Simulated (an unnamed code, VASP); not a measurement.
**Cross-check of CdI2 between VASP and the unnamed code**

One calculation is typed for both programs; each brings its own data sets. How far apart do they land? The cell is taken from a series of runs on this material, whose earlier steps may have relaxed, scaled, displaced or heated it; both programs get it as it stands.

Program: the unnamed code. Level of theory: plane waves, with VASP 6.6.1 beside it; PBEsol. Results are calculated unless marked as measured.

## 1. The starting structure

The structure is trigonal, space group P-3m1 (No. 164). Conventional cell: a = 4.157 Å, b = 4.157 Å, c = 6.719 Å, α = 90.00°, β = 90.00°, γ = 120.00°. Nearest to I lie 3 Cd at 2.93 Å. Nearest to Cd lie 6 I at 2.93 Å. Farther neighbours and most contacts between anions are not listed.

Coordinates:

```cif
data_structure
_symmetry_space_group_name_H-M 'P 1'
_symmetry_Int_Tables_number 1
_cell_length_a 4.1574
_cell_length_b 4.1574
_cell_length_c 6.7190
_cell_angle_alpha 90.000
_cell_angle_beta 90.000
_cell_angle_gamma 120.000
_cell_volume 100.57
loop_
_atom_site_label
_atom_site_type_symbol
_atom_site_fract_x
_atom_site_fract_y
_atom_site_fract_z
_atom_site_occupancy
I1 I 0.66667 0.33333 0.75080 1
I2 I 0.33333 0.66667 0.24920 1
Cd3 Cd 0.00000 0.00000 0.00000 1
```

## 2. The unnamed code: single point, PBEsol

The unnamed code runs on its default PAW (the set named soft_2) files.

With cell and atoms fixed, the geometry can't cause a difference; cores, projectors, grids and the points listed under the comparison can.

input.yaml

```yaml
crystal:
  lattice:
    - [4.1573634454, 0.0, 0.0]
    - [-2.0786817227, 3.6003823565, 0.0]
    - [0.0, 0.0, 6.7189811197]
  atoms:
    - { symbol: I, position: [0.6666666667, 0.3333333333, 0.7508] }
    - { symbol: I, position: [0.3333333333, 0.6666666667, 0.2492] }
    - { symbol: Cd, position: [0.0, 0.0, 0.0] }
kpoints:
  mp_grid: { grid: [7, 7, 4] }
scf:
  occupations: { method: fixed }
hamiltonian:
  xc: pbesol
  pseudopotentials: { kind: paw }
output:
  optics:
    e_range: [0, 14]
    de: 0.05
    sigma: 0.1
    nscf_kmesh: { grid: [6, 6, 4] }
    bands: { spectra_wanted_up_to: 14 }
```

Launch:

```
$ dft run input.yaml --threads 4 --pin off --max-ram 8192MiB --backend cpu --events-out ev --progress --plain --runs-dir out
```

Numbers of over 12 decimals in the logs are rounded to 6 here.

Output:

```text
Engine: dft, x86_64-unknown-linux-gnu
Pseudopotentials: kind: paw
Pseudopotential: I, paw, valence charge 17, recommended cutoff 420 eV (normal), I.paw
Pseudopotential: Cd, paw, valence charge 20, recommended cutoff 420 eV (normal), Cd.paw
Functional definition: PBEsol
  exchange = pbesol_x
  correlation = pbesol_c
Crystal: 3 atoms, lattice volume = 100.570 Å³
Basis set: ecut = 420 eV, 1949 PW (Γ)
Bands: 33, of which v1, the nominal top of the filled ones, is band 27 counted from 1 (26 counted from 0)
Symmetry: 12 space group operations
Space group: P-3m1 (ITA 164), of the structure as read, at distance tolerance 4.7e-5 Å
k-points: 28 of 196
Non-local potential: I, projectors of the file, l = 0: 2, l = 1: 2, l = 2: 2, l = 3: 2
Non-local potential: Cd, projectors of the file, l = 0: 3, l = 1: 2, l = 2: 2, l = 3: 1
PAW form: soft (Blöchl's): semilocal exchange-correlation on the pseudo side does not see the compensation charge
PAW frozen core: I, regenerated for the run's functional, and the local potential with it (the file was generated under x = pbe(κ = 0.804, μ = 0.219515), c = pbe(β = 0.066725))
PAW frozen core: Cd, regenerated for the run's functional, and the local potential with it (the file was generated under x = pbe(κ = 0.804, μ = 0.219515), c = pbe(β = 0.066725))
PAW one-centre angular grid: I, 590 points (default); XC on 64 Gauss nodes
PAW one-centre angular grid: Cd, 590 points (default); XC on 64 Gauss nodes
Initial density: superposition of atomic densities (neutral atoms: chi_scale 0, normalization atom), corrected by the library's trained network
Initial wavefunctions: pseudopotential atomic-orbital guess
Functional: x = pbesol(κ = 0.804, μ = 0.123457), c = pbesol(β = 0.046)
SCF iter   1: F=—  HF=-23050.298471 eV  |F-HF|=—  |Δ(HF+E_count)|=         —  Δρ=3.30e-3  dr2=1.02e-2  ethr=1.77e-3  ⟨swp⟩=5.0  Hψ=3294  notcnv=0  defer=101
preconditioner: auto → Resta (q_TF=auto, 2.460 Å⁻¹)  ε∞=3.6  [insulator: Δε(μ)=2.363 eV  Ē_g=11.693 eV  n_scr=22 (ndim 8)  ℏωp=18.9 eV  f_vac=0.112  ε∞_Penn≈3.6]
SCF iter   2: F=—  HF=-23050.295386 eV  |F-HF|=—  |Δ(HF+E_count)|=   3.08e-3  Δρ=1.37e-3  dr2=2.44e-3  ethr=1.90e-5  ⟨swp⟩=2.3  Hψ=1563  notcnv=0  defer=112
SCF iter   3: F=—  HF=-23050.295105 eV  |F-HF|=—  |Δ(HF+E_count)|=   2.81e-4  Δρ=3.70e-4  dr2=1.37e-4  ethr=4.51e-6  ⟨swp⟩=2.1  Hψ=1272  notcnv=0  defer=112
SCF iter   4: F=—  HF=-23050.295133 eV  |F-HF|=—  |Δ(HF+E_count)|=   2.82e-5  Δρ=1.50e-4  dr2=1.94e-5  ethr=2.54e-7  ⟨swp⟩=2.1  Hψ=1230  notcnv=0  defer=112
SCF iter   5: F=—  HF=-23050.295132 eV  |F-HF|=—  |Δ(HF+E_count)|=   1.32e-6  Δρ=3.09e-5  dr2=1.20e-6  ethr=3.60e-8  ⟨swp⟩=2.0  Hψ=1242  notcnv=0  defer=105
SCF iter   6: F=—  HF=-23050.295121 eV  |F-HF|=—  |Δ(HF+E_count)|=   1.09e-5  Δρ=8.74e-6  dr2=8.54e-8  ethr=2.23e-9  ⟨swp⟩=2.0  Hψ=1250  notcnv=0  defer=103
SCF iter   7: F=—  HF=-23050.295121 eV  |F-HF|=—  |Δ(HF+E_count)|=   9.20e-8  Δρ=1.90e-6  dr2=5.56e-9  ethr=1.58e-10  ⟨swp⟩=2.0  Hψ=1250  notcnv=0  defer=104
SCF iter   8: F=—  HF=-23050.295121 eV  |F-HF|=—  |Δ(HF+E_count)|=   2.50e-9  Δρ=4.82e-7  dr2=3.71e-10  ethr=1.03e-11  ⟨swp⟩=2.0  Hψ=1418  notcnv=0  defer=104
SCF iter   9: F=—  HF=-23050.295121 eV  |F-HF|=—  |Δ(HF+E_count)|=  8.00e-11  Δρ=1.52e-7  dr2=2.88e-11  ethr=1.00e-12  ⟨swp⟩=2.0  Hψ=1426  notcnv=0  defer=104
SCF iter  10: F=-23050.295121 eV  HF=-23050.295121 eV  |F-HF|=7.28e-12  |Δ(HF+E_count)|=    0.00e0  Δρ=3.79e-8  dr2=2.65e-12  ethr=1.00e-12  ⟨swp⟩=11.5  Hψ=4443  notcnv=0
SCF 1 converged in 10 iterations: F = -23050.295121 eV  dr2 = 2.65e-12
  greatest PAW one-centre occupation: 1.000 electrons in one spin orbital (limit 2), on the Cd atom at site 2 (counted from 0), in its partial waves of l = 0
NSCF: frozen V_eff on 24 k-points
output.optics: what the bands over the 58 summed would add to eps1, eps2 and the energy-loss function is held between a lower and an upper bound (7 Lanczos steps). eps1, eps2 and their loss function (loss_summed_bands) are given on every row as the summed bands alone make them. Along an axis, on a row where the two bounds hold the loss function to about 1 % of the greater of itself and 0.5 % of |1/eps|, its cell (loss_completed) is given, with the completed eps1 and eps2 that it is formed of (a cell that is left empty reads nan in the table and null in the record). The two bounds hold it so along every axis on all 281 rows up to 14.000 eV. [rest of the remark cut]
SCF converged after 10 iterations
Free energy (F): -23050.295121 eV
Harris-Foulkes:  -23050.295121 eV  (|F-HF|=7.28e-12)
Internal energy: -23050.295121 eV  (E = F + TS)
E sigma→0 (E₀):  -23050.295121 eV
Fermi energy:    7.020307 eV
--- Per-component energies (eV) ---
  E_band       = -1221.316351
  E_kinetic    = 884.429225
  E_local      = -8189.685416  (includes V_loc(G=0)·N_el)
  E_nonlocal   = -140.238691
  E_hartree    = 4038.247772
  E_xc         = -429.739168
  E_vxc        = -477.823047  (∫ρ·V_xc dr)
  E_paw        = -13487.583348  (= ΣΔE_a)
  E_vpaw       = -1374.493901  (= ΣTr[D̂ρ^β])
  E_aug_tail   = 0.000031  (compensation charges beyond the density's cutoff)
  E_ewald      = -5726.891769
  E_core_change = 1.166244  (= ΣΔE_core)
  E_smearing   = -0.000000  (= −TS)
  E_closure    = -0.000000  (closes the sum)
  Σ components = -23050.295121   (vs F -23050.295121, Δ=0.00e0)
--- Band table (eV; the first three rows and the last of 28) ---
  k-point 0: bands = [... 23 lower, 6.6380, 6.8386, 6.8437, 6.8437, 9.5938, 11.2801, 13.2931, 13.2931, ... 2 higher]
  k-point 1: bands = [... 23 lower, 6.5539, 6.5539, 6.9428, 6.9428, 10.2637, 11.3407, 13.1731, 13.1731, ... 2 higher]
  k-point 2: bands = [... 23 lower, 6.5002, 6.5002, 7.0119, 7.0119, 10.8406, 11.3774, 13.0637, 13.0637, ... 2 higher]
  k-point 27: bands = [... 23 lower, 4.1930, 4.6805, 6.6113, 6.7142, 10.5463, 12.3446, 12.6466, 14.1230, ... 2 higher]
```

It took 84 s on 4 threads of Intel Xeon at 2.50GHz (Skylake/Cascade Lake), shared host; peak memory 0.99 GiB.

Reading the cycles: dr2 is the Hartree energy of the density residual (eV), the measure of convergence; HF is the Harris–Foulkes estimate of the energy, which meets the free energy F at convergence.

## 3. VASP: single point, PBEsol

The same cell, functional and mesh now go to VASP, with its own data sets.

Lines of VASP's logs that name or quote its potential files are left out.

INCAR

```
PREC     = Accurate       # precision mode
ENCUT    = 520            # plane-wave cutoff, eV
EDIFF    = 1E-6           # SCF threshold, eV
ISMEAR   = 0              # smearing method
SIGMA    = 0.01           # smearing width, eV
LREAL    = False          # projectors in reciprocal space
LASPH    = True           # aspherical terms in the spheres
NELM     = 80             # most SCF steps
ALGO     = Normal         # electronic algorithm
ISIF     = 2              # what is computed and relaxed
LWAVE    = False          # write WAVECAR
LCHARG   = False          # write CHGCAR
GGA      = PS             # functional
NBANDS   = 20             # bands
```

POSCAR

```
CdI2
1.0
    4.1573634454      0.0000000000      0.0000000000
   -2.0786817227      3.6003823565      0.0000000000
    0.0000000000      0.0000000000      6.7189811197
I Cd
2 1
Direct
    0.6666666667      0.3333333333      0.7508000000
    0.3333333333      0.6666666667      0.2492000000
    0.0000000000      0.0000000000      0.0000000000
```

KPOINTS

```
Automatic mesh
0
Gamma
  7 7 4
```

The projector-augmented-wave data sets are I and Cd (PBE family, release 64).

Launch:

```
$ mpirun -np 1 vasp_std > vasp.out
```

Output:

```text
[banner, memory and clock lines left out]
POSCAR found type information on POSCAR I Cd
 POSCAR found :  2 types and       3 ions
|                                                                             |
|                                                                             |
|     You enforced a specific xc type in the INCAR file but a different       |
|     [... a line on the potential file left out ...]
|     I HOPE YOU KNOW WHAT YOU ARE DOING!                                     |
|                                                                             |

 LDA part: xc-table for (Slater+PW92), standard interpolation
 POSCAR, INCAR and KPOINTS ok, starting setup
 FFT: planning ... GRIDC
 FFT: planning ... GRID_SOFT
 FFT: planning ... GRID
 WAVECAR not read
 entering main loop
N       E                     dE             d eps       ncg     rms          rms(c)
DAV:   1     0.158561321327E+03    0.15856E+03   -0.11505E+04  1128   0.111E+03
DAV:   2     0.271099960145E+01   -0.15585E+03   -0.15067E+03  1340   0.250E+02
DAV:   3    -0.650585137618E+01   -0.92169E+01   -0.91811E+01  1324   0.600E+01
DAV:   4    -0.664870751030E+01   -0.14286E+00   -0.14283E+00  1456   0.719E+00
DAV:   5    -0.665076230391E+01   -0.20548E-02   -0.20548E-02  1340   0.806E-01    0.744E+00
DAV:   6    -0.636348960445E+01    0.28727E+00   -0.56359E-01  1200   0.871E+00    0.596E+00
DAV:   7    -0.634083068229E+01    0.22659E-01   -0.19871E-01  1292   0.288E+00    0.215E+00
DAV:   8    -0.633924143388E+01    0.15892E-02   -0.30005E-02  1228   0.194E+00    0.437E-01
DAV:   9    -0.633898103090E+01    0.26040E-03   -0.24918E-03  1284   0.552E-01    0.163E-01
DAV:  10    -0.633897998585E+01    0.10451E-05   -0.26647E-04  1268   0.147E-01    0.405E-02
DAV:  11    -0.633898202617E+01   -0.20403E-05   -0.20234E-05  1284   0.378E-02    0.185E-02
DAV:  12    -0.633898237078E+01   -0.34461E-06   -0.16086E-06   944   0.135E-02
   1 F= -.63389824E+01 E0= -.63389824E+01  d E =-.604115E-57
```

OUTCAR, selected parts (step 3):

```text
 ion  position               nearest neighbor table
   1  0.667  0.333  0.751-   3 2.93   3 2.93   3 2.93
   2  0.333  0.667  0.249-   3 2.93   3 2.93   3 2.93
   3  0.000  0.000  0.000-   1 2.93   2 2.93   1 2.93   2 2.93   1 2.93   2 2.93

----------------------------------------------------------------------------------------

  volume of cell :     100.5704

  direct lattice vectors                    reciprocal lattice vectors
     4.157363445  0.000000000  0.000000000     0.240537065  0.138874139  0.000000000
    -2.078681723  3.600382356  0.000000000     0.000000000  0.277748278  0.000000000
     0.000000000  0.000000000  6.718981120     0.000000000  0.000000000  0.148832090

 Following reciprocal coordinates:
            Coordinates               Weight
  0.000000  0.000000  0.000000      1.000000
  0.142857  0.000000  0.000000      6.000000
  0.285714  0.000000  0.000000      6.000000
  0.428571  0.000000  0.000000      6.000000
  0.142857  0.142857  0.000000      6.000000
  0.285714  0.142857  0.000000     12.000000
  0.428571  0.142857  0.000000      6.000000
  0.285714  0.285714  0.000000      6.000000
  0.000000  0.000000  0.250000      2.000000
  0.142857  0.000000  0.250000      6.000000
  0.000000  0.142857  0.250000      6.000000
  0.285714  0.000000  0.250000      6.000000
  0.000000  0.285714  0.250000      6.000000
  0.428571  0.000000  0.250000      6.000000
  0.000000  0.428571  0.250000      6.000000
  0.142857  0.142857  0.250000     12.000000
  0.285714  0.142857  0.250000     12.000000
 -0.142857  0.428571  0.250000     12.000000
  0.428571  0.142857  0.250000     12.000000
  0.285714  0.285714  0.250000     12.000000
  0.000000  0.000000  0.500000      1.000000
  0.142857  0.000000  0.500000      6.000000
  0.285714  0.000000  0.500000      6.000000
  0.428571  0.000000  0.500000      6.000000
 [... further k-points ...]
   k-points           NKPTS =     28   k-points in BZ     NKDIM =     28   number of bands    NBANDS=     20
[...]
17       8.9527      0.00000
     18       9.3511      0.00000
     19      11.5772      0.00000
     20      12.9031      0.00000

 k-point    15 :       0.0000    0.4286    0.2500
  band No.  band energies     occupation
      1      -9.2643      2.00000
      2      -9.0659      2.00000
      3      -5.1412      2.00000
      4      -5.0664      2.00000
      5      -4.9381      2.00000
      6      -4.8682      2.00000
      7      -4.7716      2.00000
      8      -1.7426      2.00000
      9      -0.6276      2.00000
     10       0.7126      2.00000
     11       0.9445      2.00000
     12       1.8219      2.00000
     13       2.2171      2.00000
     14       4.9131      0.00000
     15       7.4471      0.00000
     16       8.9909      0.00000
     17       9.2291      0.00000
     18       9.4361      0.00000
     19      11.0297      0.00000
     20      12.6773      0.00000

 k-point    16 :       0.1429    0.1429    0.2500
  band No.  band energies     occupation
      1      -9.5802      2.00000
      2      -9.1541      2.00000
      3      -5.1465      2.00000
      4      -5.0618      2.00000
      5      -4.9845      2.00000
      6      -4.9401      2.00000
      7      -4.9204      2.00000
      8      -1.2061      2.00000
      9       0.3815      2.00000
     10       0.7439      2.00000
     11       1.4636      2.00000
     12       1.9313      2.00000
     13       2.3183      2.00000
     14       6.0610      0.00000
     15       8.1982      0.00000
     16       8.4763      0.00000
     17       9.3957      0.00000
     18       9.4544      0.00000
     19      10.5648      0.00000
     20      11.0283      0.00000

 k-point    17 :       0.2857    0.1429    0.2500
  band No.  band energies     occupation
      1      -9.2858      2.00000
      2      -9.1237      2.00000
      3      -5.1187      2.00000
      4      -5.0279      2.00000
      5      -4.9417      2.00000
      6      -4.8906      2.00000
      7      -4.8367      2.00000
      8      -1.3989      2.00000
      9      -0.5914      2.00000
     10       0.5827      2.00000
     11       0.6946      2.00000
     12       1.7886      2.00000
     13       2.2834      2.00000
     14       5.7914      0.00000
     15       7.7939      0.00000
     16       8.8861      0.00000
     17       8.9818      0.00000
     18       9.5348      0.00000
     19      10.8344      0.00000
     20      12.0310      0.00000

 [... further k-points ...]

------------------------ aborting loop because EDIFF is reached ----------------------------------------

  FORCE on cell =-STRESS in cart. coord.  units (eV):
  Direction    XX          YY          ZZ          XY          YZ          ZX
  --------------------------------------------------------------------------------------
  augment   -41.80875   -41.80873   -42.10956     0.00002    -0.00000     0.00000
  -------------------------------------------------------------------------------------
  Total        1.3366590      1.3366590      1.3861732     -0.0000000      0.0000000      0.0000000
  in kB       21.2941918     21.2941918     22.0829984     -0.0000000      0.0000000      0.0000000
  external PRESSURE =      21.5571273 kB  Pullay stress =       0.0000000 kB

 VOLUME and BASIS-vectors are now :
 -----------------------------------------------------------------------------
  energy-cutoff  :      520.00
  volume of cell :      100.57
      direct lattice vectors                 reciprocal lattice vectors
     4.157363445  0.000000000  0.000000000     0.240537065  0.138874139  0.000000000
    -2.078681723  3.600382356  0.000000000     0.000000000  0.277748278  0.000000000
     0.000000000  0.000000000  6.718981120     0.000000000  0.000000000  0.148832090

 POSITION                                       TOTAL-FORCE (eV/Angst)
 -----------------------------------------------------------------------------------
      2.07868      1.20013      5.04461         0.000000      0.000000     -0.307761
     -0.00000      2.40025      1.67437         0.000000      0.000000      0.307761
      0.00000      0.00000      0.00000        -0.000000      0.000000      0.000000
 -----------------------------------------------------------------------------------
    total drift:                                0.000000     -0.000000      0.000000

  FREE ENERGIE OF THE ION-ELECTRON SYSTEM (eV)
  ---------------------------------------------------
  free  energy   TOTEN  =        -6.3389823708 eV

  energy  without entropy=       -6.3389823708  energy(sigma->0) =       -6.33898237

[... 7 further parts left out ...]
```

The run ends at a pressure of 2.16 GPa, with forces up to 0.31 eV/Å.

## 4. Comparison

Known differences besides the potentials themselves: fixed occupations in the unnamed code, narrow Gaussian smearing in VASP; the data sets hold 54 valence electrons in the unnamed code (on its default PAW (the set named soft_2) files) and 26 in VASP; the cutoff is 420 eV in the unnamed code and 520 eV in VASP; the unnamed code makes its cores anew for this functional, VASP keeps those of its PBE data sets. Total energies have different zeros and are not compared.

Compared:

```tsv
quantity	unnamed code	VASP	difference
gap on the k mesh (eV)	2.382	2.372	+0.011
```

A gap on the mesh is an upper bound, since the band edges may lie between its points.

## 5. Summary of results

```json
{
  "difference in gap on the k mesh (single point, PBEsol)": "0.011 eV"
}
```

The difference in gap on the k mesh is 0.011 eV (single point, PBEsol), within the 0.08 eV picked in this series as the mark of a large difference. The data sets hold unlike numbers of valence electrons (54 in the unnamed code and 26 in VASP), so part of the differences may come from the potentials. How closely two codes agree says nothing of how well the functional describes the real material.

[Lines on the potential files, build, host, timing and source positions are cut from VASP's logs without a mark.]

[Logs are printed without paths, hosts, clocks, repeated set-up lines and the standing remarks that a program may print on its own settings, such as how far it seeks lower states.]

[Hosts, paths, dates, database ids (printed as entryN), source tags and the programs' standing remarks are cut or masked in the printed files.]

[VASP runs that did not converge can be left out without a line of their own.]
